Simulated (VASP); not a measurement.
# MgCd3 (Fm-3m) in VASP: notebook

Aim: see how the results for MgCd3 move with the level of theory and the settings. Levels: PBEsol, LDA. Tasks: single point, relaxation of cell and atoms.

All numbers are computed with VASP 6.6.1; they aren't measurements. Logs are shortened: lines on timing, memory, paths and dates and some standing lists are left out, and cuts for length are marked.

## Step 1: The structure

It takes space group Fm-3m (No. 225, cubic). The conventional cell has a = 6.933 Å, b = 6.933 Å, c = 6.933 Å, α = 90.00°, β = 90.00°, γ = 90.00°. Mg (site symmetry m-3m) is surrounded by 8 Cd at 3.00 Å. Cd (site symmetry m-3m) has 8 Cd at 3.00 Å as nearest neighbours. Cd (site symmetry -43m) is surrounded by 4 Mg at 3.00 Å and 4 Cd at 3.00 Å.

The cell comes from a database or a generator and needn't be the stable form of this composition.

## Step 2: Single point, PBEsol

File INCAR:

```
SYSTEM = MgCd3
  PREC = Accurate
  ENCUT = 520
  EDIFF = 1E-6
  ISMEAR = -1
  SIGMA = 0.1
  LREAL = .False.
  LASPH = .True.
  NELM = 80
  ALGO = Normal
  ISIF = 2
  LWAVE = .False.
  LCHARG = .False.
  GGA = PS
  NBANDS = 27
```

File KPOINTS:

```
regular mesh
0
Gamma
  5 5 5
  0 0 0
```

File POSCAR:

```
MgCd3
1.0
    0.0000000000      3.4663712762      3.4663712762
    3.4663712762      0.0000000000      3.4663712762
    3.4663712762      3.4663712762      0.0000000000
Mg Cd
1 3
Direct
    0.5000000000      0.5000000000      0.5000000000
    0.0000000000      0.0000000000      0.0000000000
    0.2500000000      0.2500000000      0.2500000000
    0.7500000000      0.7500000000      0.7500000000
```

Potentials or basis: VASP PAW PBE potentials, release 64 (Mg, Cd).

Command:

```console
> cat potpaw_PBE.64/Mg/POTCAR potpaw_PBE.64/Cd/POTCAR > POTCAR
> mpirun -np 1 vasp_std > vasp.out
```

OUTCAR:

```text
SYSTEM = MgCd3
   PREC = Accurate
   ENCUT = 520
   EDIFF = 1E-6
   ISMEAR = -1
   LREAL = .False.
   LASPH = .True.
   NELM = 80
   ISIF = 2
   GGA = PS

 ion  position               nearest neighbor table
   1  0.500  0.500  0.500-   3 3.00   3 3.00   3 3.00   4 3.00   4 3.00   4 3.00   4 3.00   3 3.00
                             2 3.47   2 3.47   2 3.47   2 3.47   2 3.47   2 3.47
   2  0.000  0.000  0.000-   4 3.00   4 3.00   4 3.00   3 3.00   3 3.00   3 3.00   4 3.00   3 3.00
                             1 3.47   1 3.47   1 3.47   1 3.47   1 3.47   1 3.47
   3  0.250  0.250  0.250-   2 3.00   2 3.00   2 3.00   1 3.00   1 3.00   1 3.00   2 3.00   1 3.00
                             4 3.47   4 3.47   4 3.47   4 3.47   4 3.47   4 3.47
   4  0.750  0.750  0.750-   1 3.00   1 3.00   1 3.00   2 3.00   2 3.00   2 3.00   2 3.00   1 3.00
                             3 3.47   3 3.47   3 3.47   3 3.47   3 3.47   3 3.47

  LATTYP: Found a face centered cubic cell.
 ALAT       =     6.9327425524

  Lattice vectors:

 A1 = (   0.0000000000,   3.4663712762,   3.4663712762)
 A2 = (   3.4663712762,   0.0000000000,   3.4663712762)
 A3 = (   3.4663712762,   3.4663712762,   0.0000000000)

Analysis of symmetry for initial positions (statically):
=====================================================================
 Subroutine PRICEL returns:
 Original cell was already a primitive cell.

 Routine SETGRP: Setting up the symmetry group for a
 face centered cubic supercell.

 Subroutine GETGRP returns: Found 48 space group operations
 (whereof 48 operations were pure point group operations)
 out of a pool of 48 trial point group operations.

The static configuration has the point symmetry O_h .

Analysis of symmetry for dynamics (positions and initial velocities):
=====================================================================
 Subroutine PRICEL returns:
 Original cell was already a primitive cell.

 Routine SETGRP: Setting up the symmetry group for a
 face centered cubic supercell.

 Subroutine GETGRP returns: Found 48 space group operations
 (whereof 48 operations were pure point group operations)
 out of a pool of 48 trial point group operations.

The dynamic configuration has the point symmetry O_h .

 Subroutine INISYM returns: Found 48 space group operations
 (whereof 48 operations are pure point group operations),
 and found     1 'primitive' translations

[... 82 lines left out ...]
   NELM   =     80;   NELMIN=  2; NELMDL= -5     # of ELM steps
   EDIFF  = 0.1E-05   stopping-criterion for ELM
   LREAL  =      F    real-space projection
   EDIFFG = 0.1E-04   stopping-criterion for IOM
   NSW    =      0    number of steps for IOM
   IBRION =     -1    ionic relax: 0-MD 1-quasi-New 2-CG
   NFREE  =      0    steps in history (QN), initial steepest desc. (CG)
   ISIF   =      2    stress and relaxation
   ISYM   =      2    0-nonsym 1-usesym 2-fastsym
   POTIM  = 0.5000    time-step for ionic-motion
   TEBEG  =    0.0;   TEEND  =   0.0 temperature during run
   PSTRESS=    0.0 pullay stress
   NELECT =      38.0000    total number of electrons
   NUPDOWN=      -1.0000    fix difference up-down
   EMIN   =  10.00;   EMAX   =-10.00  energy-range for DOS
   EFERMI =   0.00;   METHOD = LEGACY
   ISMEAR =    -1;   SIGMA  =   0.10  broadening in eV -4-tet -1-fermi 0-gaus
   EFERMI_NEDOS =   21; number of points for ismear=-14 and -15
   IALGO  =     38    algorithm
   IMIX   =      4    mixing-type and parameters
     AMIX     =   0.40;   BMIX     =  1.00
     AMIX_MAG =   1.60;   BMIX_MAG =  1.00
  volume/ion in A,a.u.               =      20.83       140.54
  Fermi-wavevector in a.u.,A,eV,Ry     =   1.260233  2.381496 21.608609  1.588188
  Thomas-Fermi vector in A             =   2.393753
   LORBIT       =      0    0 simple, 1 ext, 2 COOP (PROOUT), +10 PAW based schemes
   GGA     = PS    functional components
   LHFCALC =     F    Hartree Fock is set to
   AEXX    =    0.0000 exact exchange contribution
   IVDW    =     0    specifies the selected vdW correction
   LEPSILON=     F    determine dielectric tensor
   LRPA    =     F    only Hartree local field effects (RPA)
 non-spin polarized calculation
  energy-cutoff  :      520.00
  volume of cell :       83.30
 maximum number of plane-waves:      2253
   NGX = 19   NGY = 19   NGZ = 19

 number of electron      38.0000028 magnetization

 Free energy of the ion-electron system (eV)
  ---------------------------------------------------
  ext. energy  EPLUGINS =         0.00000000
  ---------------------------------------------------
  free energy    TOTEN  =        -5.44112630 eV

  energy without entropy =       -5.38775307  energy(sigma->0) =       -5.41443969

 E-fermi :   3.0680     XC(G=0): -10.7728

 val. band max:        2.9248569390   @ k =   0.4000   0.2000   0.0000
 cond. band min:       3.0720658412   @ k =   0.2000   0.2000   0.0000
 fundamental gap:      0.1472089022
 Fermi energy:         3.0680303193

 k-point     1 :       0.0000    0.0000    0.0000
  band No.  band energies     occupation
      1      -6.4801      2.00000
      2      -6.4801      2.00000
      3      -6.1887      2.00000
      4      -6.1887      2.00000
      5      -6.1887      2.00000
      6      -6.1613      2.00000
[... 289 lines left out ...]
     26      10.2948      0.00000
     27      11.7164      0.00000

------------------------ aborting loop because EDIFF is reached ----------------------------------------

  FORCE on cell =-STRESS in cart. coord.  units (eV):
  Direction    XX          YY          ZZ          XY          YZ          ZX
  --------------------------------------------------------------------------------------
  -------------------------------------------------------------------------------------
  Total        0.0975140      0.0975140      0.0975140     -0.0000000     -0.0000000      0.0000000
  in kB        1.8755231      1.8755231      1.8755231     -0.0000000     -0.0000000      0.0000000
  external PRESSURE =       1.8755231 kB  Pullay stress =       0.0000000 kB

 VOLUME and BASIS-vectors are now :
 -----------------------------------------------------------------------------
  energy-cutoff  :      520.00
  volume of cell :       83.30
      direct lattice vectors                 reciprocal lattice vectors
     0.000000000  3.466371276  3.466371276    -0.144243060  0.144243060  0.144243060
     3.466371276  0.000000000  3.466371276     0.144243060 -0.144243060  0.144243060
     3.466371276  3.466371276  0.000000000     0.144243060  0.144243060 -0.144243060

 POSITION                                       TOTAL-FORCE (eV/Angst)
 -----------------------------------------------------------------------------------
      3.46637      3.46637      3.46637         0.000000      0.000000     -0.000000
      0.00000      0.00000      0.00000         0.000000      0.000000     -0.000000
      1.73319      1.73319      1.73319        -0.000000     -0.000000     -0.000000
      5.19956      5.19956      5.19956         0.000000      0.000000      0.000000
 -----------------------------------------------------------------------------------
    total drift:                                0.000000      0.000000      0.000000

  FREE ENERGIE OF THE ION-ELECTRON SYSTEM (eV)
  ---------------------------------------------------
  free  energy   TOTEN  =        -5.4411263040 eV

  energy  without entropy=       -5.3877530682  energy(sigma->0) =       -5.41443969
```

stdout:

```text
POSCAR found type information on POSCAR MgCd
 POSCAR found :  2 types and       4 ions
 scaLAPACK will be used
 -----------------------------------------------------------------------------
|                                                                             |
|                                                                             |
|     You enforced a specific xc type in the INCAR file but a different       |
|     I HOPE YOU KNOW WHAT YOU ARE DOING!                                     |
|                                                                             |
 -----------------------------------------------------------------------------

 LDA part: xc-table for (Slater+PW92), standard interpolation
 POSCAR, INCAR and KPOINTS ok, starting setup
 FFT: planning ... GRIDC
 FFT: planning ... GRID_SOFT
 FFT: planning ... GRID
 WAVECAR not read
 entering main loop
```

Wall time 22 s (1 thread of Intel Xeon Platinum 8259CL at 2.50GHz (Skylake/Cascade Lake), shared host); peak memory 0.21 GiB.

What came out:

| Quantity | Value |
| --- | --- |
| Free energy | -5.4411 eV |
| Pressure | 0.2 GPa |
| Band gap on the k mesh | none (metal or under the smearing width) |

Caveat: the PAW data sets were made with another functional, which shifts forces and pressure a little.

## Step 3: Relaxation of cell and atoms, LDA

This run uses another cell than the first one, of 22.19 Å³/atom, 1.065 times its volume.

File INCAR:

```
ALGO     = Normal         # electronic algorithm
EDIFF    = 1E-7           # SCF threshold, eV
EDIFFG   = -0.02          # ionic threshold
ENCUT    = 600            # plane-wave cutoff, eV
IBRION   = 2              # ionic algorithm
ISIF     = 3              # what is computed and relaxed
ISMEAR   = -1             # smearing method
LASPH    = T              # aspherical terms in the spheres
LCHARG   = F              # write CHGCAR
LREAL    = F              # projectors in reciprocal space
LWAVE    = F              # write WAVECAR
NELM     = 100            # most SCF steps
NSW      = 80             # ionic steps
PREC     = Accurate       # precision mode
SIGMA    = 0.1            # smearing width, eV
```

File KPOINTS:

```
k-points
0
Gamma
  5 5 5
```

File POSCAR:

```
MgCd3
1.0
    0.0000000000      3.5403250000      3.5403250000
    3.5403250000      0.0000000000      3.5403250000
    3.5403250000      3.5403250000      0.0000000000
Mg Cd
1 3
Direct
    0.5000000000      0.5000000000      0.5000000000
    0.0000000000      0.0000000000      0.0000000000
    0.2500000000      0.2500000000      0.2500000000
    0.7500000000      0.7500000000      0.7500000000
```

Potentials or basis: VASP PAW LDA potentials, release 64 (Mg, Cd).

Command:

```console
> cat potpaw_LDA.64/Mg/POTCAR potpaw_LDA.64/Cd/POTCAR > POTCAR
> mpirun -np 1 vasp_std > vasp.out
```

OUTCAR:

```text
EDIFF = 1E-7
   EDIFFG = -0.02
   ENCUT = 600
   IBRION = 2
   ISIF = 3
   ISMEAR = -1
   LASPH = T
   LREAL = F
   NELM = 100
   NSW = 80
   PREC = Accurate

 ion  position               nearest neighbor table
   1  0.500  0.500  0.500-   3 3.07   3 3.07   3 3.07   3 3.07   4 3.07   4 3.07   4 3.07   4 3.07
                             2 3.54   2 3.54   2 3.54   2 3.54   2 3.54   2 3.54
   2  0.000  0.000  0.000-   4 3.07   4 3.07   4 3.07   3 3.07   4 3.07   3 3.07   3 3.07   3 3.07
                             1 3.54   1 3.54   1 3.54   1 3.54   1 3.54   1 3.54
   3  0.250  0.250  0.250-   2 3.07   2 3.07   2 3.07   1 3.07   2 3.07   1 3.07   1 3.07   1 3.07
[... 499 lines left out ...]
  Total        0.0368643      0.0368643      0.0368643     -0.0000000      0.0000000      0.0000000
  in kB        0.7432006      0.7432006      0.7432006     -0.0000000      0.0000000      0.0000000
  external PRESSURE =       0.7432006 kB  Pullay stress =       0.0000000 kB

 VOLUME and BASIS-vectors are now :
 -----------------------------------------------------------------------------
  energy-cutoff  :      600.00
  volume of cell :       79.47
      direct lattice vectors                 reciprocal lattice vectors
    -0.000000000  3.412401589  3.412401589    -0.146524372  0.146524372  0.146524372
     3.412401589 -0.000000000  3.412401589     0.146524372 -0.146524372  0.146524372
     3.412401589  3.412401589 -0.000000000     0.146524372  0.146524372 -0.146524372

 POSITION                                       TOTAL-FORCE (eV/Angst)
 -----------------------------------------------------------------------------------
      3.41240      3.41240      3.41240        -0.000000      0.000000     -0.000000
      3.41240     -0.00000      3.41240        -0.000000      0.000000     -0.000000
      1.70620      1.70620      1.70620        -0.000000     -0.000000      0.000000
      5.11860      5.11860      5.11860         0.000000     -0.000000     -0.000000
 -----------------------------------------------------------------------------------
    total drift:                               -0.000000     -0.000000      0.000000

  FREE ENERGIE OF THE ION-ELECTRON SYSTEM (eV)
  ---------------------------------------------------
  free  energy   TOTEN  =        -6.6807697297 eV

  energy  without entropy=       -6.6293613118  energy(sigma->0) =       -6.65506552

 reached required accuracy - stopping structural energy minimisation
```

CONTCAR:

```text
MgCd3
   1.00000000000000
    -0.0000000000000000    3.4124015887654844    3.4124015887654844
     3.4124015887654844   -0.0000000000000000    3.4124015887654844
     3.4124015887654844    3.4124015887654844   -0.0000000000000000
  Mg              Cd
     1     3
Direct
     0.5000000000000000    0.5000000000000000    0.5000000000000000
     0.0000000000000000    1.0000000000000000    0.0000000000000000
     0.2500000000000000    0.2500000000000000    0.2500000000000000
     0.7500000000000000    0.7500000000000000    0.7500000000000000

  0.00000000E+00  0.00000000E+00  0.00000000E+00
  0.00000000E+00  0.00000000E+00  0.00000000E+00
  0.00000000E+00  0.00000000E+00  0.00000000E+00
  0.00000000E+00  0.00000000E+00  0.00000000E+00
```

Run time: 49 s. Hardware: 1 thread of Intel Xeon Platinum 8259CL at 2.50GHz (Skylake/Cascade Lake), shared host; peak memory 0.21 GiB.

Results:

```
Free energy                            : -6.6808 eV
Relaxed volume                         : 19.87 Å³/atom
Relaxed cell                           : a = 4.826 Å, b = 4.826 Å, c = 4.826 Å, α = 60.00°, β = 60.00°, γ = 60.00°
Space group after relaxing (to 0.05 Å) : Fm-3m (No. 225)
Energy gained by relaxing              : 43.7 meV/atom
Ionic steps                            : 2
Pressure after relaxing                : 0.1 GPa
Band gap on the k mesh                 : none (metal or under the smearing width)
```

The path:
| step | energy change (eV) | largest force (eV/Å) | pressure (GPa) | volume (Å³) |
| --- | --- | --- | --- | --- |
| 1 | 0.0000 | 0.0000 | -5.41 | 88.75 |
| 2 | -0.1748 | 0.0000 | 0.07 | 79.47 |

Final structure:
```
CELL_PARAMETERS angstrom
0.00000 3.41240 3.41240
3.41240 0.00000 3.41240
3.41240 3.41240 0.00000
ATOMIC_POSITIONS crystal
Mg 0.50000 0.50000 0.50000
Cd 0.00000 0.00000 0.00000
Cd 0.25000 0.25000 0.25000
Cd 0.75000 0.75000 0.75000
```
